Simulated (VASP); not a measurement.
# HfOs (Pm-3m) in VASP: further runs

Runs on HfOs. Level: PBEsol. Tasks: single point, relaxation of cell and atoms.

Everything below comes from runs of VASP 6.6.1. Logs are shortened: lines on timing, memory, paths and dates and some standing lists are left out, and cuts for length are marked.

## Step 1: The cell of the first run

Symmetry: Pm-3m, No. 221, cubic system. Conventional cell: a = 3.215 Å, b = 3.215 Å, c = 3.215 Å, α = 90.00°, β = 90.00°, γ = 90.00°. Within 3.7 Å of Hf (site symmetry m-3m) lie 8 Os at 2.78 Å and 6 Hf at 3.22 Å. Os (site symmetry m-3m) has 8 Hf at 2.78 Å and 6 Os at 3.22 Å within 3.7 Å.

## Step 2: Single point, PBEsol

INCAR

```
SYSTEM = HfOs
PREC = Accurate
ENCUT = 600
EDIFF = 1E-6
ISMEAR = -1
SIGMA = 0.1
LREAL = .False.
LASPH = .True.
NELM = 120
ALGO = Normal
ISIF = 2
LWAVE = .False.
LCHARG = .False.
GGA = PS
NBANDS = 16
GGA_COMPAT = .False.
```

KPOINTS

```
regular mesh
0
Gamma
  14 14 14
  0 0 0
```

POSCAR

```
HfOs
1.0
    3.2152299321      0.0000000000      0.0000000000
    0.0000000000      3.2152299321      0.0000000000
    0.0000000000      0.0000000000      3.2152299321
Hf Os
1 1
Direct
    0.0000000000      0.0000000000      0.0000000000
    0.5000000000      0.5000000000      0.5000000000
```

Potentials or basis: VASP PAW PBE potentials, release 64 (Hf_pv, Os).

Launch:

```bash
cat potpaw_PBE.64/Hf_pv/POTCAR potpaw_PBE.64/Os/POTCAR > POTCAR
mpirun -np 1 vasp_std > vasp.out
```

OUTCAR:

```text
SYSTEM = HfOs
   PREC = Accurate
   ENCUT = 600
   EDIFF = 1E-6
   ISMEAR = -1
   LREAL = .False.
   LASPH = .True.
   NELM = 120
   ISIF = 2
   GGA = PS

 ion  position               nearest neighbor table
   1  0.000  0.000  0.000-   2 2.78   2 2.78   2 2.78   2 2.78   2 2.78   2 2.78   2 2.78   2 2.78

   2  0.500  0.500  0.500-   1 2.78   1 2.78   1 2.78   1 2.78   1 2.78   1 2.78   1 2.78   1 2.78

  LATTYP: Found a simple cubic cell.
 ALAT       =     3.2152299321

  Lattice vectors:

 A1 = (   3.2152299321,   0.0000000000,   0.0000000000)
 A2 = (   0.0000000000,   3.2152299321,   0.0000000000)
 A3 = (   0.0000000000,   0.0000000000,   3.2152299321)

Analysis of symmetry for initial positions (statically):
=====================================================================
 Subroutine PRICEL returns:
 Original cell was already a primitive cell.

 Routine SETGRP: Setting up the symmetry group for a
 simple cubic supercell.

 Subroutine GETGRP returns: Found 48 space group operations
 (whereof 48 operations were pure point group operations)
 out of a pool of 48 trial point group operations.

The static configuration has the point symmetry O_h .

Analysis of symmetry for dynamics (positions and initial velocities):
=====================================================================
 Subroutine PRICEL returns:
 Original cell was already a primitive cell.

 Routine SETGRP: Setting up the symmetry group for a
 simple cubic supercell.

 Subroutine GETGRP returns: Found 48 space group operations
 (whereof 48 operations were pure point group operations)
 out of a pool of 48 trial point group operations.

The dynamic configuration has the point symmetry O_h .

 Subroutine INISYM returns: Found 48 space group operations
 (whereof 48 operations are pure point group operations),
 and found     1 'primitive' translations

----------------------------------------------------------------------------------------

                                     Primitive cell

  volume of cell :      33.2381

  direct lattice vectors                    reciprocal lattice vectors
     3.215229932  0.000000000  0.000000000     0.311019747  0.000000000  0.000000000
     0.000000000  3.215229932  0.000000000     0.000000000  0.311019747  0.000000000
     0.000000000  0.000000000  3.215229932     0.000000000  0.000000000  0.311019747

  length of vectors
     3.215229932  3.215229932  3.215229932     0.311019747  0.311019747  0.311019747

  position of ions in fractional coordinates (direct lattice)
     0.000000000  0.000000000  0.000000000
     0.500000000  0.500000000  0.500000000

[... 77 lines left out ...]
   LREAL  =      F    real-space projection
   EDIFFG = 0.1E-04   stopping-criterion for IOM
   NSW    =      0    number of steps for IOM
   IBRION =     -1    ionic relax: 0-MD 1-quasi-New 2-CG
   NFREE  =      0    steps in history (QN), initial steepest desc. (CG)
   ISIF   =      2    stress and relaxation
   ISYM   =      2    0-nonsym 1-usesym 2-fastsym
   POTIM  = 0.5000    time-step for ionic-motion
   TEBEG  =    0.0;   TEEND  =   0.0 temperature during run
   PSTRESS=    0.0 pullay stress
   NELECT =      18.0000    total number of electrons
   NUPDOWN=      -1.0000    fix difference up-down
   EMIN   =  10.00;   EMAX   =-10.00  energy-range for DOS
   EFERMI =   0.00;   METHOD = LEGACY
   ISMEAR =    -1;   SIGMA  =   0.10  broadening in eV -4-tet -1-fermi 0-gaus
   EFERMI_NEDOS =   21; number of points for ismear=-14 and -15
   IALGO  =     38    algorithm
   IMIX   =      4    mixing-type and parameters
     AMIX     =   0.40;   BMIX     =  1.00
     AMIX_MAG =   1.60;   BMIX_MAG =  1.00
  volume/ion in A,a.u.               =      16.62       112.15
  Fermi-wavevector in a.u.,A,eV,Ry     =   1.334403  2.521656 24.226955  1.780631
  Thomas-Fermi vector in A             =   2.463187
   LORBIT       =      0    0 simple, 1 ext, 2 COOP (PROOUT), +10 PAW based schemes
   GGA     = PS    functional components
   LHFCALC =     F    Hartree Fock is set to
   AEXX    =    0.0000 exact exchange contribution
   IVDW    =     0    specifies the selected vdW correction
   LEPSILON=     F    determine dielectric tensor
   LRPA    =     F    only Hartree local field effects (RPA)
 non-spin polarized calculation
  energy-cutoff  :      600.00
  volume of cell :       33.24
 maximum number of plane-waves:      1141
 NGX is ok and might be reduce to    28
   NGX = 13   NGY = 13   NGZ = 13

 number of electron      18.0000001 magnetization

 Free energy of the ion-electron system (eV)
  ---------------------------------------------------
  ext. energy  EPLUGINS =         0.00000000
  ---------------------------------------------------
  free energy    TOTEN  =       -24.15039735 eV

  energy without entropy =      -24.14156166  energy(sigma->0) =      -24.14597951

 E-fermi :   7.1326     XC(G=0): -12.9888

 val. band max:        7.1172942669   @ k =   0.5000   0.3571   0.0000
 cond. band min:       7.2024942732   @ k =   0.5000   0.4286   0.1429
 fundamental gap:      0.0852000063
 Fermi energy:         7.1326459665

 k-point     1 :       0.0000    0.0000    0.0000
  band No.  band energies     occupation
      1     -23.0593      2.00000
      2     -23.0593      2.00000
      3     -23.0593      2.00000
      4      -1.9879      2.00000
      5       1.6756      2.00000
      6       1.6756      2.00000
[... 433 lines left out ...]
      3     -23.0304      2.00000
      4       0.9899      2.00000
      5       2.5907      2.00000
      6       3.9082      2.00000
[... 8 lines left out ...]
     15      13.7579      0.00000
     16      18.8227      0.00000

 [... further k-points ...]

------------------------ aborting loop because EDIFF is reached ----------------------------------------

  FORCE on cell =-STRESS in cart. coord.  units (eV):
  Direction    XX          YY          ZZ          XY          YZ          ZX
  --------------------------------------------------------------------------------------
  -------------------------------------------------------------------------------------
  Total        0.2341539      0.2341539      0.2341539      0.0000000      0.0000000     -0.0000000
  in kB       11.2869299     11.2869299     11.2869299      0.0000000      0.0000000     -0.0000000
  external PRESSURE =      11.2869299 kB  Pullay stress =       0.0000000 kB

 VOLUME and BASIS-vectors are now :
 -----------------------------------------------------------------------------
  energy-cutoff  :      600.00
  volume of cell :       33.24
      direct lattice vectors                 reciprocal lattice vectors
     3.215229932  0.000000000  0.000000000     0.311019747  0.000000000  0.000000000
     0.000000000  3.215229932  0.000000000     0.000000000  0.311019747  0.000000000
     0.000000000  0.000000000  3.215229932     0.000000000  0.000000000  0.311019747

 POSITION                                       TOTAL-FORCE (eV/Angst)
 -----------------------------------------------------------------------------------
      0.00000      0.00000      0.00000         0.000000      0.000000      0.000000
      1.60761      1.60761      1.60761         0.000000      0.000000      0.000000
 -----------------------------------------------------------------------------------
    total drift:                               -0.000000      0.000000      0.000000

  FREE ENERGIE OF THE ION-ELECTRON SYSTEM (eV)
  ---------------------------------------------------
  free  energy   TOTEN  =       -24.1503973550 eV

  energy  without entropy=      -24.1415616619  energy(sigma->0) =      -24.14597951
```

Wall time 60 s (1 thread of Intel Xeon Platinum 8259CL at 2.50GHz (Skylake/Cascade Lake), shared host); peak memory 0.22 GiB.

What came out:

```
Free energy            : -24.1504 eV
Pressure               : 1.1 GPa
Band gap on the k mesh : zero (bands 9 and 10 overlap by 1.47 eV)
```

Levels at points of the mesh, in eV from the Fermi level:
| k point | band 7 | band 8 | band 9 | band 10 | band 11 | band 12 |
| --- | --- | --- | --- | --- | --- | --- |
| (0.00, 0.00, 0.00) | -1.58 | -1.58 | -1.58 | 2.59 | 2.59 | 6.27 |
| (0.50, 0.00, 0.00) | -1.76 | -1.76 | -0.99 | -0.64 | 1.15 | 1.41 |
| (0.50, 0.50, 0.00) | -3.42 | 0.59 | 0.76 | 0.96 | 0.96 | 3.40 |
| (0.50, 0.50, 0.50) | -2.08 | -2.08 | -2.08 | 0.69 | 0.69 | 4.38 |

Caveat: the PAW data sets were made with another functional, which shifts forces and pressure a little; spin-orbit coupling is left out, which moves the levels of the heavy elements.

## Step 3: Single point, PBEsol

This run uses another cell than the first one, of 16.76 Å³/atom.

INCAR

```
SYSTEM = HfOs
PREC     = Accurate       ! precision mode
ENCUT    = 600            ! plane-wave cutoff, eV
EDIFF    = 1E-6           ! SCF threshold, eV
ISMEAR   = -1             ! smearing method
SIGMA    = 0.1            ! smearing width, eV
LREAL    = .FALSE.        ! projectors in reciprocal space
LASPH    = .TRUE.         ! aspherical terms in the spheres
NELM     = 120            ! most SCF steps
ALGO     = Normal         ! electronic algorithm
ISIF     = 2              ! what is computed and relaxed
LWAVE    = .FALSE.        ! write WAVECAR
LCHARG   = .FALSE.        ! write CHGCAR
GGA      = PS             ! functional
NBANDS   = 16             ! bands
GGA_COMPAT= .FALSE.
```

KPOINTS

```
Automatic mesh
0
G
  14 14 14
  0 0 0
```

POSCAR

```
HfOs
1.0
    3.2240016841      0.0000000000      0.0000000000
    0.0000000000      3.2240016841      0.0000000000
    0.0000000000      0.0000000000      3.2240016841
Hf Os
1 1
Direct
    0.0000000000      0.0000000000      0.0000000000
    0.5000000000      0.5000000000      0.5000000000
```

Potentials or basis: VASP PAW PBE potentials, release 64 (Hf_pv, Os).

Launch:

```bash
cat potpaw_PBE.64/Hf_pv/POTCAR potpaw_PBE.64/Os/POTCAR > POTCAR
mpirun -np 1 vasp_std > vasp.out
```

It took 56 s on 1 thread of Intel Xeon Platinum 8259CL at 2.50GHz (Skylake/Cascade Lake), shared host; peak memory 0.23 GiB.

It converged, with:

| Property | Result |
| --- | --- |
| Free energy | -24.1506 eV |
| Pressure | -0.9 GPa |
| Band gap on the k mesh | zero (bands 9 and 10 overlap by 1.44 eV) |

Levels at points of the mesh, in eV from the Fermi level:
```tsv
k point	band 7	band 8	band 9	band 10	band 11	band 12
(0.00, 0.00, 0.00)	-1.56	-1.56	-1.56	2.57	2.57	6.21
(0.50, 0.00, 0.00)	-1.75	-1.75	-0.96	-0.63	1.13	1.40
(0.50, 0.50, 0.00)	-3.38	0.58	0.74	0.94	0.94	3.37
(0.50, 0.50, 0.50)	-2.05	-2.05	-2.05	0.68	0.68	4.33
```

Caveat: the PAW data sets were made with another functional, which shifts forces and pressure a little; spin-orbit coupling is left out, which moves the levels of the heavy elements.

## Step 4: Relaxation of cell and atoms, PBEsol, target pressure 1 GPa, at which the enthalpy is minimised

This run uses another cell than the first one, of 16.76 Å³/atom.

INCAR

```
ALGO = Normal
EDIFF = 1E-7
EDIFFG = -0.002
ENCUT = 600
GGA = PS
GGA_COMPAT = F
IBRION = 2
ISIF = 3
ISMEAR = -1
LASPH = T
LCHARG = F
LREAL = F
LWAVE = F
NELM = 120
NELMIN = 4
NSW = 100
PREC = Accurate
PSTRESS = 10.0
SIGMA = 0.1
```

KPOINTS

```
k-points
0
Gamma
  14 14 14
```

POSCAR is that of step 3.

Launch:

```bash
cat potpaw_PBE.64/Hf_pv/POTCAR potpaw_PBE.64/Os/POTCAR > POTCAR
mpirun -np 1 vasp_std > vasp.out
```

It took 2.3 min on 1 thread of Intel Xeon Platinum 8259CL at 2.50GHz (Skylake/Cascade Lake), shared host; peak memory 0.23 GiB.

Results (log left out):

```yaml
Free_energy: -24.1506 eV
Relaxed_volume: 16.63 Å³/atom
Relaxed_cell: a = 3.216 Å, b = 3.216 Å, c = 3.216 Å, α = 90.00°, β = 90.00°, γ = 90.00°
Space_group_after_relaxing_to_0.1_Å: Pm-3m (No. 221)
Energy_change_on_relaxing_the_run_minimises_the_enthalpy: +0.0 meV/atom
Ionic_steps: 3
Pressure_after_relaxing: 1.0 GPa
Band_gap_on_the_k_mesh: zero (bands 9 and 10 overlap by 1.47 eV)
```

Final structure:
```xyz
2
Lattice="3.2158 0.0000 0.0000 0.0000 3.2158 0.0000 0.0000 0.0000 3.2158" Properties=species:S:1:pos:R:3 pbc="T T T"
Hf    0.0000    0.0000    0.0000
Os    1.6079    1.6079    1.6079
```

Levels at points of the mesh, in eV from the Fermi level:
```tsv
k point	band 6	band 7	band 8	band 9	band 10	band 11	band 12	band 13
(0.00, 0.00, 0.00)	-5.45	-1.58	-1.58	-1.58	2.59	2.59	6.26	6.26
(0.50, 0.00, 0.00)	-3.67	-1.76	-1.76	-0.99	-0.64	1.15	1.41	1.41
(0.50, 0.50, 0.00)	-3.42	-3.42	0.59	0.76	0.96	0.96	3.40	6.28
(0.50, 0.50, 0.50)	-3.19	-2.08	-2.08	-2.08	0.69	0.69	4.38	6.52
```

Caveat: the cell is relaxed towards a set pressure, so the run minimises the enthalpy, not the energy; the PAW data sets were made with another functional, which shifts forces and pressure a little; spin-orbit coupling is left out, which moves the levels of the heavy elements.

## Step 5: Overview

| task | cell | gap on the mesh (eV) | pressure (GPa) |
| --- | --- | --- | --- |
| single point | a = 3.215 Å, 2 atoms | none | 1.1 |
| single point | a = 3.224 Å, 2 atoms | none | -0.9 |
| relaxation of cell and atoms | relaxed to 1 GPa from a = 3.224 Å, 2 atoms | none | 1.0 |

Alike in all rows: level PBEsol; potentials or basis VASP PAW PBE potentials, release 64 (Hf_pv, Os); no spin polarisation; k mesh 14 × 14 × 14; cutoff (eV) 600; smearing fermi-dirac 0.1 eV.

Caveats: the PAW data sets were made with another functional, which shifts forces and pressure a little; spin-orbit coupling is left out, which moves the levels of the heavy elements; the cell is relaxed towards a set pressure, so the run minimises the enthalpy, not the energy (at least some runs).

Total energies depend on the potentials used, so only differences within one code and one set of settings carry meaning.

The gap in the log of VASP goes by the Fermi energy; the results here count the filled bands.